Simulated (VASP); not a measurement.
# TeAs (R-3m) in VASP: single point with r2SCAN

Aim: the single point of TeAs with r2SCAN.

Everything below comes from runs of VASP 6.6.1. Logs are shortened: lines on timing, memory, paths and dates and some standing lists are left out, and cuts for length are marked.

## 1. The cell of the first run

The structure is trigonal, space group R-3m (No. 166). The conventional cell has a = 4.704 Å, b = 4.704 Å, c = 8.182 Å, α = 90.00°, β = 90.00°, γ = 120.00°. Within 4.1 Å of Te (site symmetry -3m) lie 8 As at 3.04 to 4.09 Å and 6 Te at 3.85 Å. Within 4.1 Å of As (site symmetry -3m) lie 8 Te at 3.04 to 4.09 Å and 6 As at 3.85 Å.

## 2. Single point, r2SCAN

POSCAR reads:

```
TeAs
1.0
   -0.6431354617      2.6834272712      2.6834272712
    2.6834272712     -0.6431354617      2.6834272712
    2.6834272712      2.6834272712     -0.6431354617
Te As
1 1
Direct
    0.5000000000      0.5000000000      0.5000000000
    0.0000000000      0.0000000000      0.0000000000
```

INCAR.step1 reads:

```
PREC = Accurate
ENCUT = 520
ISMEAR = 0
SIGMA = 0.15
LREAL = F
LASPH = T
NELM = 60
NBANDS = 12
GGA = PE
ALGO = Normal
EDIFF = 1E-4
LWAVE = T
LCHARG = F
```

INCAR.step2 reads:

```
PREC = Accurate
ENCUT = 520
EDIFF = 1E-7
ISMEAR = 0
SIGMA = 0.15
LREAL = F
LASPH = T
NELM = 60
ALGO = Normal
ISIF = 2
LWAVE = F
LCHARG = T
METAGGA = R2SCAN
LMIXTAU = T
LELF = T
LVHAR = T
NBANDS = 12
ISTART = 1
```

KPOINTS reads:

```
Automatic mesh
0
Gamma
  16 16 16
```

Potentials or basis: VASP PAW PBE potentials, release 64 (Te, As).

Command:

```bash
cat potpaw_PBE.64/Te/POTCAR potpaw_PBE.64/As/POTCAR > POTCAR
cp INCAR.step1 INCAR
mpirun -np 1 vasp_std > vasp.out
cp INCAR.step2 INCAR
mpirun -np 1 vasp_std > vasp.out
```

OUTCAR:

```text
PREC = Accurate
   ENCUT = 520
   EDIFF = 1E-7
   ISMEAR = 0
   LREAL = F
   LASPH = T
   NELM = 60
   ISIF = 2
   METAGGA = R2SCAN
   ISTART = 1

 ion  position               nearest neighbor table
   1  0.500  0.500  0.500-   2 3.04   2 3.04   2 3.04   2 3.04   2 3.04   2 3.04
   2  0.000  0.000  0.000-   1 3.04   1 3.04   1 3.04   1 3.04   1 3.04   1 3.04

  LATTYP: Found a trigonal (rhomboedric) cell.
 ALAT       =     3.8490501506
 COS(alpha) =     0.2530624440

  Lattice vectors:

 A1 = (  -0.6431354617,   2.6834272712,   2.6834272712)
 A2 = (   2.6834272712,  -0.6431354617,   2.6834272712)
 A3 = (   2.6834272712,   2.6834272712,  -0.6431354617)

Analysis of symmetry for initial positions (statically):
=====================================================================
 Subroutine PRICEL returns:
 Original cell was already a primitive cell.

 Routine SETGRP: Setting up the symmetry group for a
 trigonal (rhombohedral) supercell.

 Subroutine GETGRP returns: Found 12 space group operations
 (whereof 12 operations were pure point group operations)
 out of a pool of 12 trial point group operations.

The static configuration has the point symmetry D_3d.

Analysis of symmetry for dynamics (positions and initial velocities):
=====================================================================
 Subroutine PRICEL returns:
 Original cell was already a primitive cell.

 Routine SETGRP: Setting up the symmetry group for a
 trigonal (rhombohedral) supercell.

 Subroutine GETGRP returns: Found 12 space group operations
 (whereof 12 operations were pure point group operations)
 out of a pool of 12 trial point group operations.

The dynamic configuration has the point symmetry D_3d.

 Subroutine INISYM returns: Found 12 space group operations
 (whereof 12 operations are pure point group operations),
 and found     1 'primitive' translations

----------------------------------------------------------------------------------------

                                     Primitive cell

  volume of cell :      52.2728

  direct lattice vectors                    reciprocal lattice vectors
    -0.643135462  2.683427271  2.683427271    -0.129841196  0.170769399  0.170769399
     2.683427271 -0.643135462  2.683427271     0.170769399 -0.129841196  0.170769399
     2.683427271  2.683427271 -0.643135462     0.170769399  0.170769399 -0.129841196

  length of vectors
     3.849050151  3.849050151  3.849050151     0.274195389  0.274195389  0.274195389
[... 90 lines left out ...]
   TEBEG  =    0.0;   TEEND  =   0.0 temperature during run
   PSTRESS=    0.0 pullay stress
   NELECT =      11.0000    total number of electrons
   NUPDOWN=      -1.0000    fix difference up-down
   EMIN   =  10.00;   EMAX   =-10.00  energy-range for DOS
   EFERMI =   0.00;   METHOD = LEGACY
   ISMEAR =     0;   SIGMA  =   0.15  broadening in eV -4-tet -1-fermi 0-gaus
   EFERMI_NEDOS =   21; number of points for ismear=-14 and -15
   IALGO  =     38    algorithm
   IMIX   =      4    mixing-type and parameters
     AMIX     =   0.40;   BMIX     =  1.00
     AMIX_MAG =   1.60;   BMIX_MAG =  1.00
  volume/ion in A,a.u.               =      26.14       176.38
  Fermi-wavevector in a.u.,A,eV,Ry     =   0.973749  1.840120 12.900881  0.948188
  Thomas-Fermi vector in A             =   2.104154
   LORBIT       =      0    0 simple, 1 ext, 2 COOP (PROOUT), +10 PAW based schemes
   METAGGA = R2SCAN    functional components
   LHFCALC =     F    Hartree Fock is set to
   AEXX    =    0.0000 exact exchange contribution
   IVDW    =     0    specifies the selected vdW correction
   LEPSILON=     F    determine dielectric tensor
   LRPA    =     F    only Hartree local field effects (RPA)
 non-spin polarized calculation
 Gauss-broadening in eV      SIGMA  =   0.15
  energy-cutoff  :      520.00
  volume of cell :       52.27
 maximum number of plane-waves:      1432
 NGX is ok and might be reduce to    30
   NGX = 15   NGY = 15   NGZ = 15

 number of electron      11.0000000 magnetization

 Free energy of the ion-electron system (eV)
  ---------------------------------------------------
  ext. energy  EPLUGINS =         0.00000000
  ---------------------------------------------------
  free energy    TOTEN  =       -39.50253600 eV

  energy without entropy =      -39.48989866  energy(sigma->0) =      -39.49621733

 E-fermi :   5.9948     XC(G=0): -10.3162

 val. band max:        5.9921661852   @ k =   0.4375   0.1875   0.1250
 cond. band min:       6.0030290567   @ k =   0.4375   0.0625   0.0000
 fundamental gap:      0.0108628715
 Fermi energy:         5.9947678386

 k-point     1 :       0.0000    0.0000    0.0000
  band No.  band energies     occupation
      1      -8.4195      2.00000
      2      -1.6475      2.00000
      3       2.7946      2.00000
      4       2.7946      2.00000
      5       5.0354      2.00000
      6       8.0982      0.00000
      7       9.7379      0.00000
      8       9.7379      0.00000
      9      10.4799      0.00000
     10      10.4799      0.00000
     11      14.6187      0.00000
     12      14.6187      0.00000
[... 331 lines left out ...]
 k-point    24 :      -0.0625    0.0625    0.0000
  band No.  band energies     occupation
      1      -8.3200      2.00000
      2      -1.9868      2.00000
      3       2.7400      2.00000
      4       3.1833      2.00000
      5       4.8810      2.00000
      6       7.8523      0.00000
      7       9.2343      0.00000
      8       9.6214      0.00000
      9      10.7321      0.00000
     10      10.9425      0.00000
     11      14.8482      0.00000
     12      15.2156      0.00000

 [... further k-points ...]

------------------------ aborting loop because EDIFF is reached ----------------------------------------

  FORCE on cell =-STRESS in cart. coord.  units (eV):
  Direction    XX          YY          ZZ          XY          YZ          ZX
  --------------------------------------------------------------------------------------
  -------------------------------------------------------------------------------------
  Total       -1.2091715     -1.2091715     -1.2091715      1.0716846      1.0716846      1.0716846
  in kB      -37.0614995    -37.0614995    -37.0614995     32.8474807     32.8474807     32.8474807
  external PRESSURE =     -37.0614995 kB  Pullay stress =       0.0000000 kB

 VOLUME and BASIS-vectors are now :
 -----------------------------------------------------------------------------
  energy-cutoff  :      520.00
  volume of cell :       52.27
      direct lattice vectors                 reciprocal lattice vectors
    -0.643135462  2.683427271  2.683427271    -0.129841196  0.170769399  0.170769399
     2.683427271 -0.643135462  2.683427271     0.170769399 -0.129841196  0.170769399
     2.683427271  2.683427271 -0.643135462     0.170769399  0.170769399 -0.129841196

 POSITION                                       TOTAL-FORCE (eV/Angst)
 -----------------------------------------------------------------------------------
      2.36186      2.36186      2.36186         0.000000      0.000000      0.000000
      0.00000      0.00000      0.00000        -0.000000     -0.000000     -0.000000
 -----------------------------------------------------------------------------------
    total drift:                               -0.000000     -0.000000      0.000000

  FREE ENERGIE OF THE ION-ELECTRON SYSTEM (eV)
  ---------------------------------------------------
  free  energy   TOTEN  =       -39.5025360036 eV

  energy  without entropy=      -39.4898986606  energy(sigma->0) =      -39.49621733
```

OUTCAR.step1:

```text
PREC = Accurate
   ENCUT = 520
   ISMEAR = 0
   LREAL = F
   LASPH = T
[... 582 lines left out ...]
 -----------------------------------------------------------------------------------
      2.36186      2.36186      2.36186        -0.000000      0.000000     -0.000000
      0.00000      0.00000      0.00000         0.000000     -0.000000      0.000000
 -----------------------------------------------------------------------------------
    total drift:                               -0.000000     -0.000000      0.000000

  FREE ENERGIE OF THE ION-ELECTRON SYSTEM (eV)
  ---------------------------------------------------
  free  energy   TOTEN  =        -7.3555590597 eV

  energy  without entropy=       -7.3421359400  energy(sigma->0) =       -7.34884750
```

Run time: 21 min. Hardware: 1 thread of Intel Xeon 8259CL, shared host; peak memory 0.38 GiB.

Results:

- Free energy: -39.5025 eV
- Pressure: -3.7 GPa
- Band gap on the k mesh: zero (an odd number of electrons rules out a gap without spin polarisation)

Stress tensor (GPa, compression positive):
```
-3.71  3.28  3.28
 3.28 -3.71  3.28
 3.28  3.28 -3.71
```

Caveat: the cell stands under tension; the PAW data sets were made with another functional, which shifts forces and pressure a little; spin-orbit coupling is left out, which moves the levels of the heavy elements; an odd number of electrons without spin polarisation forces a metal; a magnetic or distorted state may lie lower.
